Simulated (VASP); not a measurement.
# RbLuS2 (R-3m) in VASP: single point with r2SCAN

Aim: the single point of RbLuS2 with r2SCAN.

Everything below comes from runs of VASP 6.6.1. Logs are shortened: lines on timing, memory, paths and dates and some standing lists are left out, and cuts for length are marked.

### Step 1. The cell of the first run

It takes space group R-3m (No. 166, trigonal). Conventional cell: a = 4.049 Å, b = 4.049 Å, c = 23.172 Å, α = 90.00°, β = 90.00°, γ = 120.00°. Lu (site symmetry -3m) has 6 S at 2.76 Å within 3.6 Å. S (site symmetry 3m) has 3 Lu at 2.76 Å and 3 Rb at 3.34 Å within 3.6 Å. Rb (site symmetry -3m) has 6 S at 3.34 Å and 6 Rb at 4.05 Å and 6 Lu at 4.51 Å within 4.6 Å.

### Step 2. Single point, r2SCAN

Contents of POSCAR:

```
RbLuS2
1.0
    2.0246398400      1.1689238600      7.7238361100
   -2.0246398400      1.1689238600      7.7238361100
    0.0000000000     -2.3378477200      7.7238361100
Lu S Rb
1 2 1
Direct
    0.5000000000      0.5000000000      0.5000000000
    0.2303000000      0.2303000000      0.2303000000
    0.7697000000      0.7697000000      0.7697000000
    0.0000000000      0.0000000000      0.0000000000
```

Contents of INCAR.step1:

```
PREC     = Accurate       # precision mode
ENCUT    = 520            # plane-wave cutoff, eV
ISMEAR   = -1             # smearing method
SIGMA    = 0.1            # smearing width, eV
LREAL    = False          # projectors in reciprocal space
LASPH    = True           # aspherical terms in the spheres
NELM     = 100            # most SCF steps
NBANDS   = 31             # bands
GGA      = PE             # functional
ALGO     = Normal         # electronic algorithm
EDIFF    = 1E-4           # SCF threshold, eV
LWAVE    = True           # write WAVECAR
LCHARG   = False          # write CHGCAR
```

Contents of INCAR.step2:

```
PREC     = Accurate       # precision mode
ENCUT    = 520            # plane-wave cutoff, eV
EDIFF    = 1E-6           # SCF threshold, eV
ISMEAR   = -1             # smearing method
SIGMA    = 0.1            # smearing width, eV
LREAL    = False          # projectors in reciprocal space
LASPH    = True           # aspherical terms in the spheres
NELM     = 100            # most SCF steps
ALGO     = Normal         # electronic algorithm
ISIF     = 2              # what is computed and relaxed
LWAVE    = False          # write WAVECAR
LCHARG   = False          # write CHGCAR
METAGGA  = R2SCAN         # meta-GGA
LMIXTAU  = True         
NBANDS   = 31             # bands
ISTART   = 1
```

Contents of KPOINTS:

```
Automatic mesh
0
Gamma
  7 7 7
```

Potentials or basis: VASP PAW PBE potentials, release 64 (Lu, S, Rb_sv).

Run with:

```sh
> cat potpaw_PBE.64/Lu/POTCAR potpaw_PBE.64/S/POTCAR potpaw_PBE.64/Rb_sv/POTCAR > POTCAR
> cp INCAR.step1 INCAR
> mpirun -np 1 vasp_std > vasp.out
> cp INCAR.step2 INCAR
> mpirun -np 1 vasp_std > vasp.out
```

OUTCAR:

```text
PREC = Accurate
   ENCUT = 520
   EDIFF = 1E-6
   ISMEAR = -1
   LREAL = False
   LASPH = True
   NELM = 100
   ISIF = 2
   METAGGA = R2SCAN
   ISTART = 1

 ion  position               nearest neighbor table
   1  0.500  0.500  0.500-   2 2.76   3 2.76   2 2.76   2 2.76   3 2.76   3 2.76   4 4.51   4 4.51
                             4 4.51   4 4.51   4 4.51   4 4.51
   2  0.230  0.230  0.230-   1 2.76   1 2.76   1 2.76   4 3.34   4 3.34   4 3.34
   3  0.770  0.770  0.770-   1 2.76   1 2.76   1 2.76   4 3.34   4 3.34   4 3.34
   4  0.000  0.000  0.000-   3 3.34   2 3.34   3 3.34   3 3.34   2 3.34   2 3.34   1 4.51   1 4.51
                             1 4.51   1 4.51   1 4.51   1 4.51

  LATTYP: Found a trigonal (rhomboedric) cell.
 ALAT       =     8.0698942822
 COS(alpha) =     0.8741103976

  Lattice vectors:

 A1 = (   2.0246398400,   1.1689238600,   7.7238361100)
 A2 = (  -2.0246398400,   1.1689238600,   7.7238361100)
 A3 = (   0.0000000000,  -2.3378477200,   7.7238361100)

Analysis of symmetry for initial positions (statically):
=====================================================================
 Subroutine PRICEL returns:
 Original cell was already a primitive cell.

 Routine SETGRP: Setting up the symmetry group for a
 trigonal (rhombohedral) supercell.

 Subroutine GETGRP returns: Found 12 space group operations
 (whereof 12 operations were pure point group operations)
 out of a pool of 12 trial point group operations.

The static configuration has the point symmetry D_3d.

Analysis of symmetry for dynamics (positions and initial velocities):
=====================================================================
 Subroutine PRICEL returns:
 Original cell was already a primitive cell.

 Routine SETGRP: Setting up the symmetry group for a
 trigonal (rhombohedral) supercell.

 Subroutine GETGRP returns: Found 12 space group operations
 (whereof 12 operations were pure point group operations)
 out of a pool of 12 trial point group operations.

The dynamic configuration has the point symmetry D_3d.

 Subroutine INISYM returns: Found 12 space group operations
 (whereof 12 operations are pure point group operations),
 and found     1 'primitive' translations

----------------------------------------------------------------------------------------

                                     Primitive cell

  volume of cell :     109.6777

  direct lattice vectors                    reciprocal lattice vectors
     2.024639840  1.168923860  7.723836110     0.246957503  0.142581286  0.043156448
    -2.024639840  1.168923860  7.723836110    -0.246957503  0.142581286  0.043156448
     0.000000000 -2.337847720  7.723836110     0.000000000 -0.285162571  0.043156448

  length of vectors
     8.069894282  8.069894282  8.069893197     0.288409276  0.288409276  0.288409728

  position of ions in fractional coordinates (direct lattice)
     0.500000000  0.500000000  0.500000000
     0.230300000  0.230300000  0.230300000
     0.769700000  0.769700000  0.769700000
     0.000000000  0.000000000  0.000000000

  ion indices of the primitive-cell ions
   primitive index   ion index
                 1           1
                 2           2
                 3           3
                 4           4

----------------------------------------------------------------------------------------

 KPOINTS: Automatic mesh

Automatic generation of k-mesh.
 Grid dimensions read from file:
 generate k-points for:    7    7    7

 Generating k-lattice:

  Cartesian coordinates                     Fractional coordinates (reciprocal lattice)
     0.035279643  0.020368755  0.006165207     0.142857143  0.000000000  0.000000000
    -0.035279643  0.020368755  0.006165207     0.000000000  0.142857143  0.000000000
     0.000000000 -0.040737510  0.006165207     0.000000000  0.000000000  0.142857143

  Length of vectors
     0.041201325  0.041201325  0.041201390

  Shift w.r.t. Gamma in fractional coordinates (k-lattice)
     0.000000000  0.000000000  0.000000000

 Subroutine IBZKPT returns following result:
 ===========================================

 Found     44 irreducible k-points:

 Following reciprocal coordinates:
            Coordinates               Weight
  0.000000  0.000000  0.000000      1.000000
  0.142857  0.000000  0.000000      6.000000
  0.285714  0.000000  0.000000      6.000000
  0.428571  0.000000  0.000000      6.000000
  0.142857  0.142857  0.000000      6.000000
  0.285714  0.142857  0.000000     12.000000
[... 16 lines left out ...]
  0.285714  0.285714  0.142857      6.000000
  0.428571  0.285714  0.142857     12.000000
 [... further k-points ...]
   k-points           NKPTS =     44   k-points in BZ     NKDIM =     44   number of bands    NBANDS=     31
   number of dos      NEDOS =    301   number of ions     NIONS =      4
   total plane-waves  NPLWV = 216000
   dimension x,y,z NGX =    60 NGY =   60 NGZ =   60
   dimension x,y,z NGXF=   120 NGYF=  120 NGZF=  120
   ions per type =               1   2   1
   NGX,Y,Z   is equivalent  to a cutoff of  12.36, 12.36, 12.36 a.u.
   NGXF,Y,Z  is equivalent  to a cutoff of  24.72, 24.72, 24.72 a.u.
 SYSTEM =  unknown system
   PREC   = accura    normal or accurate (medium, high low for compatibility)
   ISTART =      1    job   : 0-new  1-cont  2-samecut
   ICHARG =      0    charge: 1-file 2-atom 10-const
   ISPIN  =      1    spin polarized calculation?
   LNONCOLLINEAR =      F non collinear calculations
   LSORBIT =      F    spin-orbit coupling
   LASPH  =      T    aspherical Exc in radial PAW
   ENCUT  =  520.0 eV  38.22 Ry    6.18 a.u.  15.00 15.00 15.00*2*pi/ulx,y,z
   NELM   =    100;   NELMIN=  2; NELMDL=  0     # of ELM steps
   EDIFF  = 0.1E-05   stopping-criterion for ELM
   LREAL  =      F    real-space projection
   EDIFFG = 0.1E-04   stopping-criterion for IOM
   NSW    =      0    number of steps for IOM
   IBRION =     -1    ionic relax: 0-MD 1-quasi-New 2-CG
   NFREE  =      0    steps in history (QN), initial steepest desc. (CG)
   ISIF   =      2    stress and relaxation
   ISYM   =      2    0-nonsym 1-usesym 2-fastsym
   POTIM  = 0.5000    time-step for ionic-motion
   TEBEG  =    0.0;   TEEND  =   0.0 temperature during run
   PSTRESS=    0.0 pullay stress
   NELECT =      46.0000    total number of electrons
   NUPDOWN=      -1.0000    fix difference up-down
   EMIN   =  10.00;   EMAX   =-10.00  energy-range for DOS
   EFERMI =   0.00;   METHOD = LEGACY
   ISMEAR =    -1;   SIGMA  =   0.10  broadening in eV -4-tet -1-fermi 0-gaus
   EFERMI_NEDOS =   21; number of points for ismear=-14 and -15
   IALGO  =     38    algorithm
   IMIX   =      4    mixing-type and parameters
     AMIX     =   0.40;   BMIX     =  1.00
     AMIX_MAG =   1.60;   BMIX_MAG =  1.00
  volume/ion in A,a.u.               =      27.42       185.04
  Fermi-wavevector in a.u.,A,eV,Ry     =   1.225429  2.315724 20.431532  1.501675
  Thomas-Fermi vector in A             =   2.360467
   LORBIT       =      0    0 simple, 1 ext, 2 COOP (PROOUT), +10 PAW based schemes
   METAGGA = R2SCAN    functional components
   LHFCALC =     F    Hartree Fock is set to
   AEXX    =    0.0000 exact exchange contribution
   IVDW    =     0    specifies the selected vdW correction
   LEPSILON=     F    determine dielectric tensor
   LRPA    =     F    only Hartree local field effects (RPA)
 non-spin polarized calculation
  energy-cutoff  :      520.00
  volume of cell :      109.68
 maximum number of plane-waves:      2975
   NGX = 31   NGY = 31   NGZ = 31

 number of electron      46.0000003 magnetization

 Free energy of the ion-electron system (eV)
  ---------------------------------------------------
  ext. energy  EPLUGINS =         0.00000000
  ---------------------------------------------------
  free energy    TOTEN  =       -76.37845498 eV

  energy without entropy =      -76.37845478  energy(sigma->0) =      -76.37845488

 E-fermi :   2.6447     XC(G=0):  -9.5563

 val. band max:        1.2224771261   @ k =   0.0000   0.0000   0.0000
 cond. band min:       4.0524027050   @ k =  -0.4286  -0.4286   0.1429
 fundamental gap:      2.8299255789
 Fermi energy:         2.6446750208

 k-point     1 :       0.0000    0.0000    0.0000
  band No.  band energies     occupation
      1     -55.5354      2.00000
      2     -25.6552      2.00000
      3     -25.5747      2.00000
      4     -25.4669      2.00000
      5     -25.4668      2.00000
      6     -10.7462      2.00000
[... 23 lines left out ...]
     30       7.3584      0.00000
     31       8.1400      0.00000

 k-point     2 :       0.1429    0.0000    0.0000
  band No.  band energies     occupation
      1     -55.5350      2.00000
      2     -25.6459      2.00000
      3     -25.5710      2.00000
      4     -25.4847      2.00000
      5     -25.4708      2.00000
      6     -10.6472      2.00000
[... 23 lines left out ...]
     30       7.9365      0.00000
     31       8.6286      0.00000

 k-point     3 :       0.2857    0.0000    0.0000
  band No.  band energies     occupation
      1     -55.5341      2.00000
      2     -25.6249      2.00000
      3     -25.5626      2.00000
      4     -25.5240      2.00000
      5     -25.4795      2.00000
      6     -10.4249      2.00000
[... 23 lines left out ...]
     30       7.8736      0.00000
     31       8.6740      0.00000

 k-point     4 :       0.4286    0.0000    0.0000
  band No.  band energies     occupation
      1     -55.5334      2.00000
      2     -25.6082      2.00000
      3     -25.5602      2.00000
      4     -25.5507      2.00000
      5     -25.4865      2.00000
      6     -10.3742      2.00000
[... 635 lines left out ...]
     30       8.0309      0.00000
     31       8.8178      0.00000

 k-point    23 :       0.2857    0.2857    0.1429
  band No.  band energies     occupation
      1     -55.5350      2.00000
      2     -25.6470      2.00000
      3     -25.5698      2.00000
      4     -25.4847      2.00000
      5     -25.4707      2.00000
      6     -10.7581      2.00000
[... 23 lines left out ...]
     30       7.8512      0.00000
     31       8.5100      0.00000

 k-point    24 :       0.4286    0.2857    0.1429
  band No.  band energies     occupation
      1     -55.5344      2.00000
      2     -25.6316      2.00000
      3     -25.5638      2.00000
      4     -25.5109      2.00000
      5     -25.4796      2.00000
      6     -10.5550      2.00000
[... 23 lines left out ...]
     30       8.0669      0.00000
     31       8.5509      0.00000

 [... further k-points ...]

------------------------ aborting loop because EDIFF is reached ----------------------------------------

  FORCE on cell =-STRESS in cart. coord.  units (eV):
  Direction    XX          YY          ZZ          XY          YZ          ZX
  --------------------------------------------------------------------------------------
  -------------------------------------------------------------------------------------
  Total       -1.8021410     -1.8021333     -1.6189399      0.0000000      0.0000000      0.0000000
  in kB      -26.3257676    -26.3256551    -23.6495567      0.0000000      0.0000000      0.0000000
  external PRESSURE =     -25.4336598 kB  Pullay stress =       0.0000000 kB

 VOLUME and BASIS-vectors are now :
 -----------------------------------------------------------------------------
  energy-cutoff  :      520.00
  volume of cell :      109.68
      direct lattice vectors                 reciprocal lattice vectors
     2.024639840  1.168923860  7.723836110     0.246957503  0.142581286  0.043156448
    -2.024639840  1.168923860  7.723836110    -0.246957503  0.142581286  0.043156448
     0.000000000 -2.337847720  7.723836110     0.000000000 -0.285162571  0.043156448

 POSITION                                       TOTAL-FORCE (eV/Angst)
 -----------------------------------------------------------------------------------
      0.00000      0.00000     11.58575         0.000000      0.000000     -0.000000
      0.00000      0.00000      5.33640         0.000000     -0.000000     -0.316872
      0.00000      0.00000     17.83511         0.000000      0.000000      0.316872
      0.00000      0.00000      0.00000         0.000000     -0.000000      0.000000
 -----------------------------------------------------------------------------------
    total drift:                               -0.000000      0.000000      0.000000

  FREE ENERGIE OF THE ION-ELECTRON SYSTEM (eV)
  ---------------------------------------------------
  free  energy   TOTEN  =       -76.3784549841 eV

  energy  without entropy=      -76.3784547768  energy(sigma->0) =      -76.37845488
```

Run time: 49 min. Hardware: 1 thread of Intel Xeon 6975P-C (Granite Rapids), shared host; peak memory 0.66 GiB.

What came out:

* Free energy: -76.3785 eV
* Pressure: -2.5 GPa
* Largest force: 0.317 eV/Å
* Band gap on the k mesh: 2.83 eV (least direct gap 3.55 eV)

Forces in eV/Å, atoms in the order of the input:
```
Lu   0.000  0.000  0.000
S    0.000  0.000 -0.317
S    0.000  0.000  0.317
Rb   0.000  0.000  0.000
```

Caveat: the PAW data sets were made with another functional, which shifts forces and pressure a little; spin-orbit coupling is left out, which moves the levels of the heavy elements. r2SCAN opens gaps a little over a GGA but as a rule still falls short of measured ones.
